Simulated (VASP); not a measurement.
# Si (I4_1/amd) in VASP: further runs

Aim: see how the results for Si move with the level of theory and the settings. Levels: BLYP+D4, PBE, PBEsol+D3(BJ), PBEsol+D4, RPBE+D3(BJ). Tasks: single point, relaxation of cell and atoms.

All numbers are computed with VASP 6.6.1; they aren't measurements. Logs are shortened: lines on timing, memory, paths and dates and some standing lists are left out, and cuts for length are marked.

### Step 1. The structure

The structure is tetragonal, space group I4_1/amd (No. 141). Conventional cell: a = 4.822 Å, b = 4.822 Å, c = 2.610 Å, α = 90.00°, β = 90.00°, γ = 90.00°. Si (site symmetry -4m2) is surrounded by 6 Si at 2.50 to 2.61 Å.

This isn't the form of Si at room conditions, which is diamond.

### Step 2. Single point, BLYP+D4

Input file INCAR:

```
SYSTEM = Si
  AGGAC = 1.0
  AGGAX = 1.0
  ALDAC = 0.0
  ALDAX = 1.0
  ALGO = Normal
  EDIFF = 1E-6
  ENCUT = 520
  GGA = B5
  ISIF = 2
  ISMEAR = -1
  IVDW = 13
  LASPH = .TRUE.
  LCHARG = .FALSE.
  LREAL = .FALSE.
  LWAVE = .FALSE.
  NBANDS = 11
  NELM = 100
  PREC = Accurate
  SIGMA = 0.05
  VDW_A1 = 0.44488865
  VDW_A2 = 4.0933009
  VDW_S6 = 1.0
  VDW_S8 = 2.34076671
```

Input file KPOINTS:

```
k-points
0
G
  11 11 11
  0 0 0
```

Input file POSCAR:

```
Si
1.0
   -2.4108536987      2.4108536987      1.3048187876
    2.4108536987     -2.4108536987      1.3048187876
    2.4108536987      2.4108536987     -1.3048187876
Si
2
Direct
    0.5000000000      0.5000000000      0.0000000000
    0.2500000000      0.7500000000      0.5000000000
```

Potentials or basis: VASP PAW PBE potentials, release 64 (Si).

Started as:

```console
cat potpaw_PBE.64/Si/POTCAR > POTCAR
mpirun -np 1 vasp_std > vasp.out
```

OUTCAR:

```text
SYSTEM = Si
   EDIFF = 1E-6
   ENCUT = 520
   GGA = B5
   ISIF = 2
   ISMEAR = -1
   IVDW = 13
   LASPH = .TRUE.
   LREAL = .FALSE.
   NELM = 100
   PREC = Accurate

 ion  position               nearest neighbor table
   1  0.500  0.500  0.000-   2 2.50   2 2.50   2 2.50   2 2.50   2 3.11   2 3.11   2 3.11   2 3.11

   2  0.250  0.750  0.500-   1 2.50   1 2.50   1 2.50   1 2.50   1 3.11   1 3.11   1 3.11   1 3.11

  LATTYP: Found a body centered tetragonal cell.
 ALAT       =     4.8217073974
 C/A-ratio  =     0.5412268643

  Lattice vectors:

 A1 = (  -2.4108536987,   2.4108536987,   1.3048187876)
 A2 = (   2.4108536987,  -2.4108536987,   1.3048187876)
 A3 = (   2.4108536987,   2.4108536987,  -1.3048187876)

Analysis of symmetry for initial positions (statically):
=====================================================================
 Subroutine PRICEL returns:
 Original cell was already a primitive cell.

 Routine SETGRP: Setting up the symmetry group for a
 body centered tetragonal supercell.

 Subroutine GETGRP returns: Found 16 space group operations
 (whereof  8 operations were pure point group operations)
 out of a pool of 16 trial point group operations.

The static configuration has the point symmetry D_2d.
 The point group associated with its full space group is D_4h.

Analysis of symmetry for dynamics (positions and initial velocities):
=====================================================================
 Subroutine PRICEL returns:
 Original cell was already a primitive cell.

 Routine SETGRP: Setting up the symmetry group for a
 body centered tetragonal supercell.

 Subroutine GETGRP returns: Found 16 space group operations
 (whereof  8 operations were pure point group operations)
 out of a pool of 16 trial point group operations.

The dynamic configuration has the point symmetry D_2d.
 The point group associated with its full space group is D_4h.

 Subroutine INISYM returns: Found 16 space group operations
 (whereof  8 operations are pure point group operations),
 and found     1 'primitive' translations

----------------------------------------------------------------------------------------

                                     Primitive cell

  volume of cell :      30.3356

  direct lattice vectors                    reciprocal lattice vectors
    -2.410853699  2.410853699  1.304818788     0.000000000  0.207395414  0.383194973
     2.410853699 -2.410853699  1.304818788     0.207395414  0.000000000  0.383194973
     2.410853699  2.410853699 -1.304818788     0.207395414  0.207395414  0.000000000

  length of vectors
     3.650614083  3.650614083  3.650614083     0.435719227  0.435719227  0.293301407

  position of ions in fractional coordinates (direct lattice)
     0.500000000  0.500000000  0.000000000
[... 92 lines left out ...]
   EFERMI =   0.00;   METHOD = LEGACY
   ISMEAR =    -1;   SIGMA  =   0.05  broadening in eV -4-tet -1-fermi 0-gaus
   EFERMI_NEDOS =   21; number of points for ismear=-14 and -15
   IALGO  =     38    algorithm
   IMIX   =      4    mixing-type and parameters
     AMIX     =   0.40;   BMIX     =  1.00
     AMIX_MAG =   1.60;   BMIX_MAG =  1.00
  volume/ion in A,a.u.               =      15.17       102.36
  Fermi-wavevector in a.u.,A,eV,Ry     =   1.049835  1.983900 14.995696  1.102153
  Thomas-Fermi vector in A             =   2.184813
   LORBIT       =      0    0 simple, 1 ext, 2 COOP (PROOUT), +10 PAW based schemes
   GGA     = B5    functional components
   LHFCALC =     F    Hartree Fock is set to
   AEXX    =    0.0000 exact exchange contribution
   IVDW    =    13    specifies the selected vdW correction
   LEPSILON=     F    determine dielectric tensor
   LRPA    =     F    only Hartree local field effects (RPA)
 non-spin polarized calculation
  energy-cutoff  :      520.00
  volume of cell :       30.34
 maximum number of plane-waves:       829
   NGX = 13   NGY = 13   NGZ = 13

 number of electron       7.9999999 magnetization

 Free energy of the ion-electron system (eV)
  ---------------------------------------------------
  ext. energy  EPLUGINS =         0.00000000
  ---------------------------------------------------
  free energy    TOTEN  =        -8.21133364 eV

  energy without entropy =       -8.20430803  energy(sigma->0) =       -8.20782083

 E-fermi :   9.6815     XC(G=0): -10.2399

 val. band max:        9.6732598036   @ k =   0.3636   0.2727  -0.0000
 cond. band min:       9.7167062549   @ k =   0.4545   0.3636  -0.0000
 fundamental gap:      0.0434464514
 Fermi energy:         9.6815464343

 k-point     1 :       0.0000    0.0000    0.0000
  band No.  band energies     occupation
      1      -4.0369      2.00000
      2       7.0675      2.00000
      3       7.0675      2.00000
      4       7.2221      2.00000
      5      11.5879      0.00000
      6      17.2257      0.00000
      7      18.3309      0.00000
      8      18.3309      0.00000
      9      19.2379      0.00000
     10      19.8197      0.00000
     11      20.4583      0.00000
[... 309 lines left out ...]
 k-point    24 :      -0.1818    0.1818    0.0000
  band No.  band energies     occupation
      1      -3.6316      2.00000
      2       3.8612      2.00000
      3       7.4382      2.00000
      4       9.2362      1.99973
      5      13.8115      0.00000
      6      14.4002      0.00000
      7      16.4041      0.00000
      8      18.9106      0.00000
      9      19.3129      0.00000
     10      20.1478      0.00000
     11      21.8477      0.00000

 [... further k-points ...]

------------------------ aborting loop because EDIFF is reached ----------------------------------------

  DFT-D4 for vdW energy calculation

  Edisp (eV):   -1.65004

  FORCE on cell =-STRESS in cart. coord.  units (eV):
  Direction    XX          YY          ZZ          XY          YZ          ZX
  --------------------------------------------------------------------------------------
  -------------------------------------------------------------------------------------
  Total       0.07389     0.07389     0.07821     0.00000     0.00000     0.00000
  in kB       3.90251     3.90251     4.13068     0.00000     0.00000     0.00000
  external pressure =        3.98 kB  Pullay stress =        0.00 kB

 VOLUME and BASIS-vectors are now :
 -----------------------------------------------------------------------------
  energy-cutoff  :      520.00
  volume of cell :       30.34
      direct lattice vectors                 reciprocal lattice vectors
    -2.410853699  2.410853699  1.304818788     0.000000000  0.207395414  0.383194973
     2.410853699 -2.410853699  1.304818788     0.207395414  0.000000000  0.383194973
     2.410853699  2.410853699 -1.304818788     0.207395414  0.207395414  0.000000000

 POSITION                                       TOTAL-FORCE (eV/Angst)
 -----------------------------------------------------------------------------------
      0.00000      0.00000      1.30482        -0.000000      0.000000     -0.000000
      2.41085      0.00000      0.65241         0.000000     -0.000000      0.000000
 -----------------------------------------------------------------------------------
    total drift:                                0.000000      0.000000      0.000000

  FREE ENERGIE OF THE ION-ELECTRON SYSTEM (eV)
  ---------------------------------------------------
  free  energy   TOTEN  =        -9.8613700008 eV

  energy  without entropy=       -9.8543443901  energy(sigma->0) =       -9.85785720
```

OSZICAR:

```text
N       E                     dE             d eps       ncg     rms          rms(c)
DAV:   1     0.739122100064E+01    0.73912E+01   -0.33356E+03  2780   0.605E+02
DAV:   2    -0.772984479559E+01   -0.15121E+02   -0.14511E+02  3660   0.830E+01
DAV:   3    -0.815519802146E+01   -0.42535E+00   -0.42097E+00  3599   0.115E+01
DAV:   4    -0.815742862847E+01   -0.22306E-02   -0.22291E-02  3368   0.103E+00
DAV:   5    -0.815744037852E+01   -0.11750E-04   -0.11751E-04  3527   0.698E-02    0.286E+00
DAV:   6    -0.818843739263E+01   -0.30997E-01   -0.10127E-02  3291   0.623E-01    0.178E+00
DAV:   7    -0.821126001491E+01   -0.22823E-01   -0.27454E-02  3220   0.103E+00    0.147E-01
DAV:   8    -0.821131643376E+01   -0.56419E-04   -0.68517E-04  3328   0.169E-01    0.286E-02
DAV:   9    -0.821133329073E+01   -0.16857E-04   -0.21257E-05  3539   0.323E-02    0.132E-02
DAV:  10    -0.821133363995E+01   -0.34922E-06   -0.36803E-06  3359   0.117E-02
   1 F= -.98613700E+01 E0= -.98578572E+01  d E =-.702561E-02
```

stdout:

```text
POSCAR found type information on POSCAR Si
 POSCAR found :  1 types and       2 ions
 scaLAPACK will be used
 -----------------------------------------------------------------------------
|                                                                             |
|                                                                             |
|     You enforced a specific xc type in the INCAR file but a different       |
|     I HOPE YOU KNOW WHAT YOU ARE DOING!                                     |
|                                                                             |
 -----------------------------------------------------------------------------

 LDA part: xc-table for (Slater(with rela. corr.)+VWN5), standard interpolation
 POSCAR, INCAR and KPOINTS ok, starting setup
 FFT: planning ... GRIDC
 FFT: planning ... GRID_SOFT
 FFT: planning ... GRID
 WAVECAR not read
 entering main loop
```

Wall time 56 s (1 thread of Intel Xeon 8259CL, shared host); peak memory 0.17 GiB.

Results:

```yaml
Free_energy: -9.8614 eV
Pressure: 0.4 GPa
Band_gap_on_the_k_mesh: none (metal or under the smearing width)
Dispersion_energy_per_atom: -0.825 eV
```

Caveat: the PAW data sets were made with another functional, which shifts forces and pressure a little; pairwise dispersion overbinds metals, which lowers pressure and volume.

### Step 3. Single point, PBE

This run uses another cell than the first one, of 14.95 Å³/atom, 0.986 times its volume.

Input file INCAR:

```
PREC     = Accurate       # precision mode
ENCUT    = 520            # plane-wave cutoff, eV
EDIFF    = 1E-6           # SCF threshold, eV
ISMEAR   = 0              # smearing method
SIGMA    = 0.03           # smearing width, eV
LREAL    = False          # projectors in reciprocal space
LASPH    = True           # aspherical terms in the spheres
NELM     = 80             # most SCF steps
ALGO     = Normal         # electronic algorithm
ISIF     = 2              # what is computed and relaxed
LWAVE    = False          # write WAVECAR
LCHARG   = False          # write CHGCAR
GGA      = PE             # functional
NBANDS   = 11             # bands
```

Input file KPOINTS:

```
Automatic mesh
0
Gamma
  11 11 11
```

Input file POSCAR:

```
Si
1.0
   -2.3713723045      2.3713723045      1.3292653899
    2.3713723045     -2.3713723045      1.3292653899
    2.3713723045      2.3713723045     -1.3292653899
Si
2
Direct
    0.5000000000      0.5000000000      0.0000000000
    0.2500000000      0.7500000000      0.5000000000
```

Potentials or basis: VASP PAW PBE potentials, release 64 (Si).

Started as:

```console
cat potpaw_PBE.64/Si/POTCAR > POTCAR
mpirun -np 1 vasp_std > vasp.out
```

Wall time 52 s (1 thread of Intel Xeon 8259CL, shared host); peak memory 0.17 GiB.

It converged, with:

* Free energy: -10.2462 eV
* Pressure: 3.2 GPa
* Band gap on the k mesh: none (metal or under the smearing width)

Stress tensor (GPa, compression positive):
```
3.65 0.00 0.00
0.00 3.65 0.00
0.00 0.00 2.15
```

Levels at points of the mesh, in eV from the Fermi level:
```
           k point  band 1  band 2  band 3  band 4  band 5  band 6  band 7  band 8  band 9
(0.00, 0.00, 0.00)  -13.92   -2.46   -2.46   -1.76    1.54    7.51    9.12    9.13    9.13
```

### Step 4. Relaxation of cell and atoms, PBEsol+D3(BJ)

This run uses another cell than the first one, of 14.95 Å³/atom, 0.986 times its volume.

Input file INCAR:

```
SYSTEM = Si
  PREC = Accurate
  ENCUT = 600
  EDIFF = 1E-7
  ISMEAR = -1
  SIGMA = 0.05
  LREAL = .FALSE.
  LASPH = .TRUE.
  NELM = 60
  ALGO = Normal
  ISIF = 3
  LWAVE = .FALSE.
  LCHARG = .FALSE.
  GGA = PS
  IVDW = 12
  IBRION = 2
  NSW = 60
  EDIFFG = -0.01
```

Input file KPOINTS:

```
regular mesh
0
G
  11 11 11
  0 0 0
```

POSCAR is that of step 3.

Potentials or basis: VASP PAW PBE potentials, release 64 (Si).

Started as:

```console
cat potpaw_PBE.64/Si/POTCAR > POTCAR
mpirun -np 1 vasp_std > vasp.out
```

OUTCAR:

```text
SYSTEM = Si
   PREC = Accurate
   ENCUT = 600
   EDIFF = 1E-7
   ISMEAR = -1
   LREAL = .FALSE.
   LASPH = .TRUE.
   NELM = 60
   ISIF = 3
   GGA = PS
   IVDW = 12
   IBRION = 2
   NSW = 60
   EDIFFG = -0.01
 IVDW          = 12

 ion  position               nearest neighbor table
   1  0.500  0.500  0.000-   2 2.46   2 2.46   2 2.46   2 2.46   2 3.10   2 3.10   2 3.10   2 3.10

   2  0.250  0.750  0.500-   1 2.46   1 2.46   1 2.46   1 2.46   1 3.10   1 3.10   1 3.10   1 3.10

  LATTYP: Found a body centered tetragonal cell.
 ALAT       =     4.7427446090
 C/A-ratio  =     0.5605468983

  Lattice vectors:

 A1 = (  -2.3713723045,   2.3713723045,   1.3292653899)
 A2 = (   2.3713723045,  -2.3713723045,   1.3292653899)
 A3 = (   2.3713723045,   2.3713723045,  -1.3292653899)

Analysis of symmetry for initial positions (statically):
=====================================================================
 Subroutine PRICEL returns:
 Original cell was already a primitive cell.
[... 380 lines left out ...]
  ext. energy  EPLUGINS =         0.00000000
  ---------------------------------------------------
  free energy    TOTEN  =       -11.10726087 eV

  energy without entropy =      -11.10135302  energy(sigma->0) =      -11.10430695

 E-fermi :   9.7495     XC(G=0): -11.1692

 val. band max:        9.7478718269   @ k =   0.4545   0.3636   0.0000
 cond. band min:       9.7872072260   @ k =  -0.1818  -0.1818   0.0909
 fundamental gap:      0.0393353991
 Fermi energy:         9.7495036986

 k-point     1 :       0.0000    0.0000    0.0000
  band No.  band energies     occupation
      1      -4.4476      2.00000
      2       6.9784      2.00000
      3       6.9784      2.00000
      4       7.4457      2.00000
      5      10.9475      0.00000
      6      17.5489      0.00000
      7      18.7530      0.00000
      8      18.7530      0.00000
[... 243 lines left out ...]
 k-point    24 :      -0.1818    0.1818    0.0000
  band No.  band energies     occupation
      1      -4.0295      2.00000
      2       3.7373      2.00000
      3       7.3593      2.00000
      4       9.2196      1.99995
      5      13.4765      0.00000
      6      14.5603      0.00000
      7      16.5340      0.00000
      8      19.7070      0.00000

 [... further k-points ...]

------------------------ aborting loop because EDIFF is reached ----------------------------------------

 Edisp (eV)   -0.74428

 E8    (eV) :    -0.4710
[... 25 lines left out ...]
  FREE ENERGIE OF THE ION-ELECTRON SYSTEM (eV)
  ---------------------------------------------------
  free  energy   TOTEN  =       -11.8515416344 eV

  energy  without entropy=      -11.8456337753  energy(sigma->0) =      -11.84858770

 reached required accuracy - stopping structural energy minimisation
```

CONTCAR:

```text
Si
   1.00000000000000
    -2.3827046120469104    2.3827046120469104    1.2779021176837984
     2.3827046120469104   -2.3827046120469104    1.2779021176837984
     2.3827046120469104    2.3827046120469104   -1.2779021176837984
  Si
     2
Direct
     0.5000000000000000    0.5000000000000000    0.0000000000000000
     0.2500000000000000    0.7500000000000000    0.5000000000000000

  0.00000000E+00  0.00000000E+00  0.00000000E+00
  0.00000000E+00  0.00000000E+00  0.00000000E+00
```

It took 5.7 min on 1 thread of Intel Xeon 8259CL, shared host; peak memory 0.19 GiB.

Results:

* Free energy: -11.8515 eV
* Relaxed volume: 14.51 Å³/atom
* Relaxed cell: a = 3.604 Å, b = 3.604 Å, c = 3.604 Å, α = 97.22°, β = 97.22°, γ = 138.46°
* Space group after relaxing (to 0.05 Å): I4_1/amd (No. 141)
* Energy gained by relaxing: 9.5 meV/atom
* Ionic steps: 11
* Pressure after relaxing: 0.0 GPa
* Band gap on the k mesh: none (metal or under the smearing width)
* Dispersion energy per atom: -0.372 eV

The path:
| step | energy change (eV) | largest force (eV/Å) | pressure (GPa) | volume (Å³) |
| --- | --- | --- | --- | --- |
| 1 | 0.0000 | 0.0000 | -3.16 | 29.90 |
| 2 | -0.0078 | 0.0000 | 1.97 | 28.64 |
| 3 | -0.0097 | 0.0000 | 0.32 | 29.01 |
| 4 | -0.0122 | 0.0000 | 0.28 | 28.99 |
| 5 | -0.0186 | 0.0000 | 0.48 | 28.91 |
| 6 | -0.0180 | 0.0000 | 0.43 | 28.94 |
| 7 | -0.0188 | 0.0000 | 0.45 | 28.92 |
| 8 | -0.0188 | 0.0000 | 0.45 | 28.92 |
| 9 | -0.0186 | 0.0000 | -0.63 | 29.16 |
| 10 | -0.0189 | 0.0000 | 0.02 | 29.01 |
| 11 | -0.0189 | 0.0000 | 0.00 | 29.02 |

Final structure:
```xyz
2
Lattice="-2.3827 2.3827 1.2779 2.3827 -2.3827 1.2779 2.3827 2.3827 -1.2779" Properties=species:S:1:pos:R:3 pbc="T T T"
Si    0.0000    0.0000    1.2779
Si    2.3827    0.0000    0.6390
```

Caveat: the PAW data sets were made with another functional, which shifts forces and pressure a little; pairwise dispersion overbinds metals, which lowers pressure and volume.

(Continued in part 2 of 2.)
